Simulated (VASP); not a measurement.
# PbO (Litharge) (P4/nmm) in VASP: settings compared

Aim: see how the results for PbO (Litharge) move with the level of theory and the settings. Levels: PBE, PBEsol. Tasks: single point.

Program: VASP 6.6.1. These are calculated values, not measurements. Logs are shortened: lines on timing, memory, paths and dates and some standing lists are left out, and cuts for length are marked.

### 1 The structure

The structure is tetragonal, space group P4/nmm (No. 129). Conventional cell: a = 3.978 Å, b = 3.978 Å, c = 5.026 Å, α = 90.00°, β = 90.00°, γ = 90.00°. Around Pb (site symmetry 4mm) lie 4 O at 2.31 Å. O (site symmetry -4m2) is surrounded by 4 Pb at 2.31 Å.

### 2 Single point, PBE

INCAR

```
SYSTEM = PbO
PREC = Accurate
ENCUT = 520
EDIFF = 1E-6
ISMEAR = 0
SIGMA = 0.01
LREAL = .FALSE.
LASPH = .TRUE.
NELM = 60
ALGO = Normal
ISIF = 2
LWAVE = .FALSE.
LCHARG = .FALSE.
GGA = PE
NBANDS = 28
```

KPOINTS

```
Automatic mesh
0
G
  6 6 5
  0 0 0
```

POSCAR

```
PbO
1.0
    3.9776877762      0.0000000000      0.0000000000
    0.0000000000      3.9776877762      0.0000000000
    0.0000000000      0.0000000000      5.0259000000
Pb O
2 2
Direct
    0.0000000000      0.5000000000      0.7655000000
    0.5000000000      0.0000000000      0.2345000000
    0.5000000000      0.5000000000      0.0000000000
    0.0000000000      0.0000000000      0.0000000000
```

Potentials or basis: VASP PAW PBE potentials, release 64 (Pb_d, O).

The run is started by

```
> cat potpaw_PBE.64/Pb_d/POTCAR potpaw_PBE.64/O/POTCAR > POTCAR
> mpirun -np 1 vasp_std > vasp.out
```

OUTCAR:

```text
SYSTEM = PbO
   PREC = Accurate
   ENCUT = 520
   EDIFF = 1E-6
   ISMEAR = 0
   LREAL = .FALSE.
   LASPH = .TRUE.
   NELM = 60
   ISIF = 2
   GGA = PE

 ion  position               nearest neighbor table
   1  0.000  0.500  0.766-   3 2.31   4 2.31   4 2.31   3 2.31   2 3.67   2 3.67   2 3.67   2 3.67
                             2 3.88   2 3.88   2 3.88   2 3.88
   2  0.500  0.000  0.234-   3 2.31   4 2.31   3 2.31   4 2.31   1 3.67   1 3.67   1 3.67   1 3.67
                             1 3.88   1 3.88   1 3.88   1 3.88
   3  0.500  0.500  0.000-   1 2.31   2 2.31   2 2.31   1 2.31
   4  0.000  0.000  0.000-   1 2.31   2 2.31   1 2.31   2 2.31

  LATTYP: Found a simple tetragonal cell.
 ALAT       =     3.9776877762
 C/A-ratio  =     1.2635230020

  Lattice vectors:

 A1 = (   3.9776877762,   0.0000000000,   0.0000000000)
 A2 = (   0.0000000000,   3.9776877762,   0.0000000000)
 A3 = (   0.0000000000,   0.0000000000,   5.0259000000)

Analysis of symmetry for initial positions (statically):
=====================================================================
 Subroutine PRICEL returns:
 Original cell was already a primitive cell.

 Routine SETGRP: Setting up the symmetry group for a
 simple tetragonal supercell.

 Subroutine GETGRP returns: Found 16 space group operations
 (whereof  8 operations were pure point group operations)
 out of a pool of 16 trial point group operations.

The static configuration has the point symmetry D_2d.
 The point group associated with its full space group is D_4h.

Analysis of symmetry for dynamics (positions and initial velocities):
=====================================================================
 Subroutine PRICEL returns:
 Original cell was already a primitive cell.

 Routine SETGRP: Setting up the symmetry group for a
 simple tetragonal supercell.

 Subroutine GETGRP returns: Found 16 space group operations
 (whereof  8 operations were pure point group operations)
 out of a pool of 16 trial point group operations.

The dynamic configuration has the point symmetry D_2d.
 The point group associated with its full space group is D_4h.

 Subroutine INISYM returns: Found 16 space group operations
 (whereof  8 operations are pure point group operations),
 and found     1 'primitive' translations

----------------------------------------------------------------------------------------

                                     Primitive cell

  volume of cell :      79.5198

  direct lattice vectors                    reciprocal lattice vectors
     3.977687776  0.000000000  0.000000000     0.251402336  0.000000000  0.000000000
     0.000000000  3.977687776  0.000000000     0.000000000  0.251402336  0.000000000
     0.000000000  0.000000000  5.025900000     0.000000000  0.000000000  0.198969339

  length of vectors
     3.977687776  3.977687776  5.025900000     0.251402336  0.251402336  0.198969339

  position of ions in fractional coordinates (direct lattice)
     0.000000000  0.500000000  0.765500000
     0.500000000  0.000000000  0.234500000
     0.500000000  0.500000000  0.000000000
     0.000000000  0.000000000  0.000000000

  ion indices of the primitive-cell ions
   primitive index   ion index
                 1           1
                 2           2
                 3           3
                 4           4

----------------------------------------------------------------------------------------

 KPOINTS: Automatic mesh

Automatic generation of k-mesh.
 Grid dimensions read from file:
 generate k-points for:    6    6    5

 Generating k-lattice:

  Cartesian coordinates                     Fractional coordinates (reciprocal lattice)
     0.041900389  0.000000000  0.000000000     0.166666667  0.000000000  0.000000000
     0.000000000  0.041900389  0.000000000     0.000000000  0.166666667  0.000000000
     0.000000000  0.000000000  0.039793868     0.000000000  0.000000000  0.200000000

  Length of vectors
     0.041900389  0.041900389  0.039793868

  Shift w.r.t. Gamma in fractional coordinates (k-lattice)
     0.000000000  0.000000000  0.000000000

 Subroutine IBZKPT returns following result:
 ===========================================

 Found     30 irreducible k-points:

 Following reciprocal coordinates:
            Coordinates               Weight
  0.000000  0.000000  0.000000      1.000000
  0.166667  0.000000  0.000000      4.000000
  0.333333  0.000000  0.000000      4.000000
  0.500000  0.000000  0.000000      2.000000
  0.166667  0.166667  0.000000      4.000000
  0.333333  0.166667  0.000000      8.000000
[... 16 lines left out ...]
  0.333333  0.000000  0.400000      8.000000
  0.500000  0.000000  0.400000      4.000000
 [... further k-points ...]
   k-points           NKPTS =     30   k-points in BZ     NKDIM =     30   number of bands    NBANDS=     28
   number of dos      NEDOS =    301   number of ions     NIONS =      4
   total plane-waves  NPLWV =  36000
   dimension x,y,z NGX =    30 NGY =   30 NGZ =   40
   dimension x,y,z NGXF=    60 NGYF=   60 NGZF=   80
   ions per type =               2   2
   NGX,Y,Z   is equivalent  to a cutoff of  12.54, 12.54, 13.23 a.u.
   NGXF,Y,Z  is equivalent  to a cutoff of  25.08, 25.08, 26.46 a.u.
 SYSTEM =  PbO
   PREC   = accura    normal or accurate (medium, high low for compatibility)
   ISTART =      0    job   : 0-new  1-cont  2-samecut
   ICHARG =      2    charge: 1-file 2-atom 10-const
   ISPIN  =      1    spin polarized calculation?
   LNONCOLLINEAR =      F non collinear calculations
   LSORBIT =      F    spin-orbit coupling
   LASPH  =      T    aspherical Exc in radial PAW
   ENCUT  =  520.0 eV  38.22 Ry    6.18 a.u.   7.40  7.40  9.34*2*pi/ulx,y,z
   NELM   =     60;   NELMIN=  2; NELMDL= -5     # of ELM steps
   EDIFF  = 0.1E-05   stopping-criterion for ELM
   LREAL  =      F    real-space projection
   EDIFFG = 0.1E-04   stopping-criterion for IOM
   NSW    =      0    number of steps for IOM
   IBRION =     -1    ionic relax: 0-MD 1-quasi-New 2-CG
   NFREE  =      0    steps in history (QN), initial steepest desc. (CG)
   ISIF   =      2    stress and relaxation
   ISYM   =      2    0-nonsym 1-usesym 2-fastsym
   POTIM  = 0.5000    time-step for ionic-motion
   TEBEG  =    0.0;   TEEND  =   0.0 temperature during run
   PSTRESS=    0.0 pullay stress
   NELECT =      40.0000    total number of electrons
   NUPDOWN=      -1.0000    fix difference up-down
   EMIN   =  10.00;   EMAX   =-10.00  energy-range for DOS
   EFERMI =   0.00;   METHOD = LEGACY
   ISMEAR =     0;   SIGMA  =   0.01  broadening in eV -4-tet -1-fermi 0-gaus
   EFERMI_NEDOS =   21; number of points for ismear=-14 and -15
   IALGO  =     38    algorithm
   IMIX   =      4    mixing-type and parameters
     AMIX     =   0.40;   BMIX     =  1.00
     AMIX_MAG =   1.60;   BMIX_MAG =  1.00
  volume/ion in A,a.u.               =      19.88       134.16
  Fermi-wavevector in a.u.,A,eV,Ry     =   1.301976  2.460378 23.063812  1.695142
  Thomas-Fermi vector in A             =   2.433075
   LORBIT       =      0    0 simple, 1 ext, 2 COOP (PROOUT), +10 PAW based schemes
   GGA     = PE    functional components
   LHFCALC =     F    Hartree Fock is set to
   AEXX    =    0.0000 exact exchange contribution
   IVDW    =     0    specifies the selected vdW correction
   LEPSILON=     F    determine dielectric tensor
   LRPA    =     F    only Hartree local field effects (RPA)
 non-spin polarized calculation
 Gauss-broadening in eV      SIGMA  =   0.01
  energy-cutoff  :      520.00
  volume of cell :       79.52
 maximum number of plane-waves:      2194
 NGX is ok and might be reduce to    30
   NGX = 15   NGY = 15   NGZ = 19

 number of electron      39.9999996 magnetization

 Free energy of the ion-electron system (eV)
  ---------------------------------------------------
  ext. energy  EPLUGINS =         0.00000000
  ---------------------------------------------------
  free energy    TOTEN  =       -21.41405554 eV

  energy without entropy =      -21.41405554  energy(sigma->0) =      -21.41405554

 E-fermi :   5.2081     XC(G=0):  -9.8227

 val. band max:        5.1415047947   @ k =   0.0000   0.0000   0.0000
 cond. band min:       6.4158663474   @ k =   0.5000   0.5000   0.0000
 fundamental gap:      1.2743615528
 Fermi energy:         5.2081369105

 k-point     1 :       0.0000    0.0000    0.0000
  band No.  band energies     occupation
      1     -13.3055      2.00000
      2     -12.7620      2.00000
      3     -10.8785      2.00000
      4     -10.8785      2.00000
      5     -10.8158      2.00000
      6     -10.7954      2.00000
[... 20 lines left out ...]
     27      12.7177      0.00000
     28      13.2696      0.00000

 k-point     2 :       0.1667    0.0000    0.0000
  band No.  band energies     occupation
      1     -13.2462      2.00000
      2     -12.7812      2.00000
      3     -10.8656      2.00000
      4     -10.8614      2.00000
      5     -10.7956      2.00000
      6     -10.7787      2.00000
[... 20 lines left out ...]
     27      13.0194      0.00000
     28      14.8657      0.00000

 k-point     3 :       0.3333    0.0000    0.0000
  band No.  band energies     occupation
      1     -13.1071      2.00000
      2     -12.8461      2.00000
      3     -10.8318      2.00000
      4     -10.8189      2.00000
      5     -10.7534      2.00000
      6     -10.7523      2.00000
[... 20 lines left out ...]
     27      13.4800      0.00000
     28      16.0147      0.00000

 k-point     4 :       0.5000    0.0000    0.0000
  band No.  band energies     occupation
      1     -12.9595      2.00000
      2     -12.9595      2.00000
      3     -10.7898      2.00000
      4     -10.7898      2.00000
      5     -10.7750      2.00000
      6     -10.7750      2.00000
[... 578 lines left out ...]
     27      14.0071      0.00000
     28      15.0393      0.00000

 k-point    23 :       0.3333    0.0000    0.4000
  band No.  band energies     occupation
      1     -13.1088      2.00000
      2     -12.8477      2.00000
      3     -10.8456      2.00000
      4     -10.8021      2.00000
      5     -10.7943      2.00000
      6     -10.7610      2.00000
[... 20 lines left out ...]
     27      14.2144      0.00000
     28      15.7273      0.00000

 k-point    24 :       0.5000    0.0000    0.4000
  band No.  band energies     occupation
      1     -12.9678      2.00000
      2     -12.9678      2.00000
      3     -10.8365      2.00000
      4     -10.8365      2.00000
      5     -10.7691      2.00000
      6     -10.7691      2.00000
[... 20 lines left out ...]
     27      14.7193      0.00000
     28      14.7193      0.00000

 [... further k-points ...]
[... 5 lines left out ...]
  --------------------------------------------------------------------------------------
  -------------------------------------------------------------------------------------
  Total        2.5752711      2.5752711      2.1282345      0.0000000      0.0000000      0.0000000
  in kB       51.8869696     51.8869696     42.8800065      0.0000000      0.0000000      0.0000000
  external PRESSURE =      48.8846486 kB  Pullay stress =       0.0000000 kB

 VOLUME and BASIS-vectors are now :
 -----------------------------------------------------------------------------
  energy-cutoff  :      520.00
  volume of cell :       79.52
      direct lattice vectors                 reciprocal lattice vectors
     3.977687776  0.000000000  0.000000000     0.251402336  0.000000000  0.000000000
     0.000000000  3.977687776  0.000000000     0.000000000  0.251402336  0.000000000
     0.000000000  0.000000000  5.025900000     0.000000000  0.000000000  0.198969339

 POSITION                                       TOTAL-FORCE (eV/Angst)
 -----------------------------------------------------------------------------------
      0.00000      1.98884      3.84733         0.000000      0.000000     -0.513308
      1.98884      0.00000      1.17857        -0.000000      0.000000      0.513308
      1.98884      1.98884      0.00000         0.000000     -0.000000      0.000000
      0.00000      0.00000      0.00000         0.000000      0.000000      0.000000
 -----------------------------------------------------------------------------------
    total drift:                                0.000000      0.000000     -0.000000

  FREE ENERGIE OF THE ION-ELECTRON SYSTEM (eV)
  ---------------------------------------------------
  free  energy   TOTEN  =       -21.4140555427 eV

  energy  without entropy=      -21.4140555427  energy(sigma->0) =      -21.41405554
```

Run time: 48 s. Hardware: 1 thread of Intel Xeon Platinum 8488C (Sapphire Rapids), shared host; peak memory 0.21 GiB.

What came out:

```
Free energy            : -21.4141 eV
Pressure               : 4.9 GPa
Largest force          : 0.513 eV/Å
Band gap on the k mesh : 1.27 eV, indirect (least direct gap 2.32 eV)
```

Forces in eV/Å, atoms in the order of the input:
```
Pb   0.000  0.000 -0.513
Pb   0.000  0.000  0.513
O    0.000  0.000  0.000
O    0.000  0.000  0.000
```

Levels at points of the mesh, in eV from the valence-band top:
```csv
k point,band 16,band 17,band 18,band 19,band 20,band 21,band 22,band 23,band 24,band 25
"(0.00, 0.00, 0.00)",-4.31,-1.72,-1.70,-1.70,0.00,2.36,5.44,5.71,5.71,6.63
"(0.50, 0.00, 0.00)",-3.22,-3.05,-3.05,-1.64,-1.64,3.41,3.41,6.55,6.55,6.75
"(0.50, 0.50, 0.00)",-3.45,-1.64,-1.64,-1.07,-1.07,1.27,1.27,5.33,5.33,7.89
```

Caveat: spin-orbit coupling is left out, which as a rule narrows the gap of such compounds by several tenths of an eV; an odd mesh through Γ misses points on the zone boundary, where band edges often lie.

### 3 Single point, PBEsol

This run uses another cell than the first one, of 20.22 Å³/atom, 1.017 times its volume.

INCAR

```
PREC = Accurate ; ENCUT = 520
EDIFF = 1E-6 ; ISMEAR = 0
SIGMA = 0.01 ; LREAL = F
LASPH = T ; NELM = 60
ALGO = Normal ; ISIF = 2
LWAVE = F ; LCHARG = T
GGA = PS ; LELF = T
LVHAR = T ; NBANDS = 28
```

KPOINTS

```
regular mesh
0
Gamma
  6 6 5
```

POSCAR

```
PbO
1.0
    3.9883357624      0.0000000000      0.0000000000
    0.0000000000      3.9883357624      0.0000000000
    0.0000000000      0.0000000000      5.0846980270
Pb O
2 2
Direct
    0.0000000000      0.5000000000      0.7670808715
    0.5000000000      0.0000000000      0.2329191285
    0.5000000000      0.5000000000      0.0000000000
    0.0000000000      0.0000000000      0.0000000000
```

Potentials or basis: VASP PAW PBE potentials, release 64 (Pb_d, O).

The run is started by

```
> cat potpaw_PBE.64/Pb_d/POTCAR potpaw_PBE.64/O/POTCAR > POTCAR
> mpirun -np 1 vasp_std > vasp.out
```

It took 52 s on 1 thread of Intel Xeon Platinum 8488C (Sapphire Rapids), shared host; peak memory 0.21 GiB.

Results (log left out):

* Free energy: -22.8750 eV
* Pressure: 0.1 GPa
* Largest force: 0.044 eV/Å
* Band gap on the k mesh: 1.26 eV, indirect (least direct gap 2.21 eV)

Forces in eV/Å, atoms in the order of the input:
```
Pb   0.000  0.000 -0.044
Pb   0.000  0.000  0.044
O    0.000  0.000  0.000
O    0.000  0.000  0.000
```

Levels at points of the mesh, in eV from the valence-band top:
```tsv
k point	band 16	band 17	band 18	band 19	band 20	band 21	band 22	band 23	band 24	band 25
(0.00, 0.00, 0.00)	-4.27	-1.68	-1.65	-1.65	0.00	2.24	5.25	5.70	5.70	6.49
(0.50, 0.00, 0.00)	-3.19	-3.00	-3.00	-1.61	-1.61	3.31	3.31	6.40	6.40	6.70
(0.50, 0.50, 0.00)	-3.42	-1.63	-1.63	-1.02	-1.02	1.26	1.26	5.20	5.20	7.70
```

Caveat: the PAW data sets were made with another functional, which shifts forces and pressure a little; spin-orbit coupling is left out, which as a rule narrows the gap of such compounds by several tenths of an eV; an odd mesh through Γ misses points on the zone boundary, where band edges often lie. As with any semilocal functional, this PBEsol gap is likely too small.
